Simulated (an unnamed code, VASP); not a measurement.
# Pt3PbC in two plane-wave programs

Aim: how closely do two programs agree when they are given the same cell, functional and k mesh? The cell is taken from a series of runs on this material, whose earlier steps may have relaxed, scaled, displaced or heated it; both programs get it as it stands.

Method: plane waves, with VASP 6.6.1 beside it; PBEsol, in the unnamed code.

### Step 1. Set-up

The structure is cubic, space group Pm-3m (No. 221). Conventional cell: a = 4.281 Å, b = 4.281 Å, c = 4.281 Å, α = 90.00°, β = 90.00°, γ = 90.00°. Nearest to Pt lie 2 C at 2.14 Å and 8 Pt at 3.03 Å and 4 Pb at 3.03 Å. Pb has 12 Pt at 3.03 Å nearest. C has 6 Pt at 2.14 Å nearest. Farther neighbours are not listed.

Coordinates:

```cif
data_structure
_symmetry_space_group_name_H-M 'P 1'
_symmetry_Int_Tables_number 1
_cell_length_a 4.2811
_cell_length_b 4.2811
_cell_length_c 4.2811
_cell_angle_alpha 90.000
_cell_angle_beta 90.000
_cell_angle_gamma 90.000
_cell_volume 78.47
loop_
_atom_site_label
_atom_site_type_symbol
_atom_site_fract_x
_atom_site_fract_y
_atom_site_fract_z
_atom_site_occupancy
Pt1 Pt 0.00000 0.50000 0.50000 1
Pt2 Pt 0.50000 0.50000 0.00000 1
Pt3 Pt 0.50000 0.00000 0.50000 1
Pb4 Pb 0.00000 0.00000 0.00000 1
C5 C 0.50000 0.50000 0.50000 1
```

### Step 2. VASP: zone-centre phonons, PBEsol

Second derivatives magnify differences that forces hide, and they need a tight electronic threshold.

Lines of VASP's logs that name or quote its potential files are left out.

The input, INCAR:

```
SYSTEM = Pt3PbC
PREC = Accurate
ENCUT = 600
EDIFF = 1E-08
NELM = 120
ISMEAR = 1
SIGMA = 0.2
LREAL = .FALSE.
ALGO = Normal
GGA = PS
NBANDS = 30
LASPH = .TRUE.
LORBIT = 11
LWAVE = .FALSE.
LCHARG = .FALSE.
ISIF = 2
IBRION = 8
GGA_COMPAT = .FALSE.
KPAR = 2
```

The input, POSCAR:

```
Pt3PbC
1.0
    4.2811329647      0.0000000000      0.0000000000
    0.0000000000      4.2811329647      0.0000000000
    0.0000000000      0.0000000000      4.2811329647
Pt Pb C
3 1 1
Direct
    0.0000000000      0.5000000000      0.5000000000
    0.5000000000      0.5000000000      0.0000000000
    0.5000000000      0.0000000000      0.5000000000
    0.0000000000      0.0000000000      0.0000000000
    0.5000000000      0.5000000000      0.5000000000
```

The input, KPOINTS:

```
Automatic mesh
0
Gamma
8 8 8
0 0 0
```

PAW data sets: Pt, Pb_d and C (PBE family, release 64).

Launch:

```bash
$ mpirun -np 2 vasp_std
```

Numbers of over 12 decimals in the logs are rounded to 6 here.

Output:

```text
[banner, memory and clock lines left out]
running    2 mpi-ranks, on    1 nodes
 distrk:  each k-point on    1 cores,    2 groups
 distr:  one band on    1 cores,    1 groups

 POSCAR found type information on POSCAR PtPbC
 POSCAR found :  3 types and       5 ions
|                                                                             |
|               ----> ADVICE to this user running VASP <----                  |
|                                                                             |
|     You enforced a specific xc type in the INCAR file but a different       |
|     [... a line on the potential file left out ...]
|     I HOPE YOU KNOW WHAT YOU ARE DOING!                                     |
|                                                                             |

 LDA part: xc-table for (Slater+PW92), standard interpolation
 POSCAR, INCAR and KPOINTS ok, starting setup
 FFT: planning ... GRIDC
 FFT: planning ... GRID_SOFT
 FFT: planning ... GRID
 WAVECAR not read
 entering main loop
       N       E                     dE             d eps       ncg     rms          rms(c)
DAV:   1     0.473279216145E+03    0.47328E+03   -0.25112E+04  2108   0.196E+03
DAV:   2     0.101822844352E+02   -0.46310E+03   -0.43661E+03  2270   0.481E+02
DAV:   3    -0.326672119592E+02   -0.42849E+02   -0.39708E+02  2618   0.138E+02
DAV:   4    -0.344607227699E+02   -0.17935E+01   -0.17702E+01  2390   0.267E+01
DAV:   5    -0.345336606756E+02   -0.72938E-01   -0.72872E-01  3014   0.569E+00    0.242E+01
DAV:   6    -0.327844154521E+02    0.17492E+01   -0.74354E+00  2402   0.173E+01    0.113E+01
DAV:   7    -0.326394741252E+02    0.14494E+00   -0.77467E-01  2356   0.658E+00    0.723E+00
DAV:   8    -0.326079373436E+02    0.31537E-01   -0.14037E-01  2648   0.265E+00    0.490E-01
DAV:   9    -0.326021795082E+02    0.57578E-02   -0.20825E-02  2742   0.115E+00    0.200E-01
DAV:  10    -0.326020654784E+02    0.11403E-03   -0.27594E-03  2386   0.391E-01    0.600E-02
DAV:  11    -0.326020513514E+02    0.14127E-04   -0.18002E-04  2748   0.123E-01    0.198E-02
DAV:  12    -0.326020498903E+02    0.14611E-05   -0.19617E-05  2878   0.480E-02    0.813E-03
DAV:  13    -0.326020503363E+02   -0.44595E-06   -0.10412E-06  2870   0.117E-02    0.193E-03
DAV:  14    -0.326020503896E+02   -0.53384E-07   -0.64554E-08  2496   0.207E-03    0.808E-04
DAV:  15    -0.326020503379E+02    0.51709E-07   -0.18172E-08  1746   0.156E-03    0.894E-05
DAV:  16    -0.326020503393E+02   -0.13888E-08   -0.28959E-09  1392   0.469E-04
   1 F= -.32602050E+02 E0= -.32601353E+02  d E =-.209122E-02
 Linear response reoptimize wavefunctions to high precision
DAV:   1    -0.326020503389E+02    0.46657E-09   -0.65492E-10  1404   0.257E-04
DAV:   2    -0.326020503389E+02   -0.20009E-10   -0.21796E-10  1272   0.125E-04
 Linear response DOF=           4
 Linear response progress:
  Degree of freedom:   1/  4
       N       E                     dE             d eps       ncg     rms          rms(c)
RMM:   1    -0.269239171131E+00   -0.26924E+00   -0.29669E-01  7985   0.246E+00
RMM:   2    -0.256307911127E+00    0.12931E-01   -0.12920E-02  7761   0.658E-01    0.114E-01
RMM:   3    -0.256470606440E+00   -0.16270E-03   -0.19660E-03  7704   0.292E-01    0.640E-02
RMM:   4    -0.256565781231E+00   -0.95175E-04   -0.49824E-04  7957   0.130E-01    0.273E-02
RMM:   5    -0.256664904825E+00   -0.99124E-04   -0.66573E-05  7454   0.504E-02    0.836E-03
RMM:   6    -0.256683263403E+00   -0.18359E-04   -0.10859E-05  7830   0.196E-02    0.383E-03
RMM:   7    -0.256705659637E+00   -0.22396E-04   -0.14356E-06  7795   0.750E-03    0.182E-03
RMM:   8    -0.256728046896E+00   -0.22387E-04   -0.29430E-07  7891   0.277E-03    0.163E-04
RMM:   9    -0.256726048013E+00    0.19989E-05   -0.52819E-08  7984   0.121E-03    0.135E-04
RMM:  10    -0.256726019203E+00    0.28809E-07   -0.39777E-09  8208   0.457E-04    0.387E-05
RMM:  11    -0.256726038542E+00   -0.19339E-07    0.11433E-08  7945   0.205E-04    0.172E-05
RMM:  12    -0.256725883679E+00    0.15486E-06    0.45678E-09  8308   0.836E-05    0.729E-06
RMM:  13    -0.256725895583E+00   -0.11904E-07    0.12791E-10  7948   0.392E-05    0.175E-06
RMM:  14    -0.256725905277E+00   -0.96941E-08    0.37564E-09  7827   0.168E-05    0.103E-06
 first order change of Fermi-energy   0.92147E-03
 force on displaced ion       1 direction 1 :  -7.499   0.000   0.000
 Linear response progress:
  Degree of freedom:   2/  4
       N       E                     dE             d eps       ncg     rms          rms(c)
RMM:   1    -0.268864265618E+00   -0.26886E+00   -0.27944E-01 13476   0.247E+00
RMM:   2    -0.263209306413E+00    0.56550E-02   -0.16926E-02 12912   0.735E-01    0.115E-01
RMM:   3    -0.263289977733E+00   -0.80671E-04   -0.21356E-03 12508   0.295E-01    0.732E-02
RMM:   4    -0.263850495397E+00   -0.56052E-03   -0.74668E-04 11982   0.155E-01    0.192E-02
RMM:   5    -0.263796450971E+00    0.54044E-04   -0.63502E-05 12601   0.596E-02    0.121E-02
RMM:   6    -0.263768380400E+00    0.28071E-04   -0.21335E-05 12549   0.276E-02    0.641E-03
RMM:   7    -0.263763659630E+00    0.47208E-05   -0.58074E-06 13369   0.138E-02    0.207E-03
RMM:   8    -0.263766912755E+00   -0.32531E-05   -0.10070E-06 12285   0.662E-03    0.108E-03
RMM:   9    -0.263759847280E+00    0.70655E-05   -0.17859E-07 13152   0.279E-03    0.386E-04
RMM:  10    -0.263758942507E+00    0.90477E-06   -0.31221E-09 13009   0.121E-03    0.266E-04
RMM:  11    -0.263758011377E+00    0.93113E-06   -0.88530E-11 12886   0.621E-04    0.116E-04
RMM:  12    -0.263756996249E+00    0.10151E-05    0.15276E-08 12271   0.312E-04    0.362E-05
RMM:  13    -0.263757206829E+00   -0.21058E-06    0.18252E-08 13422   0.152E-04    0.109E-05
RMM:  14    -0.263757323525E+00   -0.11670E-06   -0.51934E-09 13714   0.709E-05    0.676E-06
RMM:  15    -0.263757278864E+00    0.44661E-07    0.76829E-09 13204   0.321E-05    0.166E-06
RMM:  16    -0.263757274388E+00    0.44757E-08   -0.26884E-09 12967   0.162E-05    0.723E-07
 first order change of Fermi-energy  -0.41913E-04
 force on displaced ion       1 direction 2 :   0.000  -1.616   0.000
 Linear response progress:
  Degree of freedom:   3/  4
       N       E                     dE             d eps       ncg     rms          rms(c)
RMM:   1    -0.335286360833E+00   -0.33529E+00   -0.11879E-01  6453   0.415E+00
RMM:   2    -0.336488435842E+00   -0.12021E-02   -0.10957E-02  6728   0.665E-01    0.453E-02
RMM:   3    -0.336296511985E+00    0.19192E-03   -0.93891E-04  7379   0.178E-01    0.234E-02
RMM:   4    -0.336011719448E+00    0.28479E-03   -0.14943E-04  7478   0.758E-02    0.438E-03
RMM:   5    -0.335998025108E+00    0.13694E-04   -0.19100E-05  7313   0.289E-02    0.305E-03
RMM:   6    -0.335982580898E+00    0.15444E-04   -0.37711E-06  7419   0.127E-02    0.220E-03
RMM:   7    -0.335976334215E+00    0.62467E-05   -0.11782E-06  7735   0.640E-03    0.514E-04
RMM:   8    -0.335977039375E+00   -0.70516E-06   -0.28813E-07  7693   0.315E-03    0.286E-04
RMM:   9    -0.335977187227E+00   -0.14785E-06   -0.88669E-08  7727   0.142E-03    0.859E-05
RMM:  10    -0.335977029501E+00    0.15773E-06   -0.31731E-08  7783   0.699E-04    0.472E-05
RMM:  11    -0.335977413251E+00   -0.38375E-06   -0.19707E-08  8000   0.342E-04    0.163E-05
RMM:  12    -0.335977403370E+00    0.98813E-08   -0.11431E-08  7975   0.169E-04    0.638E-06
 first order change of Fermi-energy  -0.22176E-03
 force on displaced ion       4 direction 1 :  -4.739   0.000  -0.000
 Linear response progress:
  Degree of freedom:   4/  4
       N       E                     dE             d eps       ncg     rms          rms(c)
RMM:   1    -0.122051327497E+00   -0.12205E+00    0.68153E-02  9284   0.135E+00
RMM:   2    -0.117869182919E+00    0.41821E-02   -0.56547E-03  7555   0.389E-01    0.136E-01
RMM:   3    -0.118054293969E+00   -0.18511E-03   -0.14081E-03  7415   0.204E-01    0.664E-02
RMM:   4    -0.118458731947E+00   -0.40444E-03   -0.64669E-04  7639   0.119E-01    0.191E-02
RMM:   5    -0.118416599242E+00    0.42133E-04   -0.77435E-05  7306   0.572E-02    0.911E-03
RMM:   6    -0.118446804096E+00   -0.30205E-04   -0.14802E-05  7479   0.248E-02    0.511E-03
RMM:   7    -0.118477315242E+00   -0.30511E-04   -0.53453E-06  7790   0.137E-02    0.206E-03
RMM:   8    -0.118465679458E+00    0.11636E-04   -0.88487E-07  7602   0.586E-03    0.695E-04
RMM:   9    -0.118461730051E+00    0.39494E-05   -0.34760E-07  7827   0.285E-03    0.315E-04
RMM:  10    -0.118461660127E+00    0.69924E-07   -0.94154E-08  7874   0.122E-03    0.654E-05
RMM:  11    -0.118461352171E+00    0.30796E-06   -0.24439E-08  8098   0.469E-04    0.515E-05
RMM:  12    -0.118461432851E+00   -0.80679E-07    0.15124E-09  7825   0.211E-04    0.194E-05
RMM:  13    -0.118461557011E+00   -0.12416E-06   -0.99176E-09  8258   0.944E-05    0.555E-06
RMM:  14    -0.118461555214E+00    0.17966E-08    0.42314E-09  7719   0.390E-05    0.417E-06
 first order change of Fermi-energy  -0.28590E-03
 force on displaced ion       5 direction 1 :  -1.493   0.000  -0.000
 Linear response finished
```

(Continued in part 2 of 3.)

[Lines on the potential files, build, host, timing and source positions are cut from VASP's logs without a mark.]

[Logs are printed without paths, hosts, clocks, repeated set-up lines and the standing remarks that a program may print on its own settings, such as how far it seeks lower states.]

[Hosts, paths, dates, database ids (printed as entryN), source tags and the programs' standing remarks are cut or masked in the printed files.]

[VASP runs that did not converge can be left out without a line of their own.]
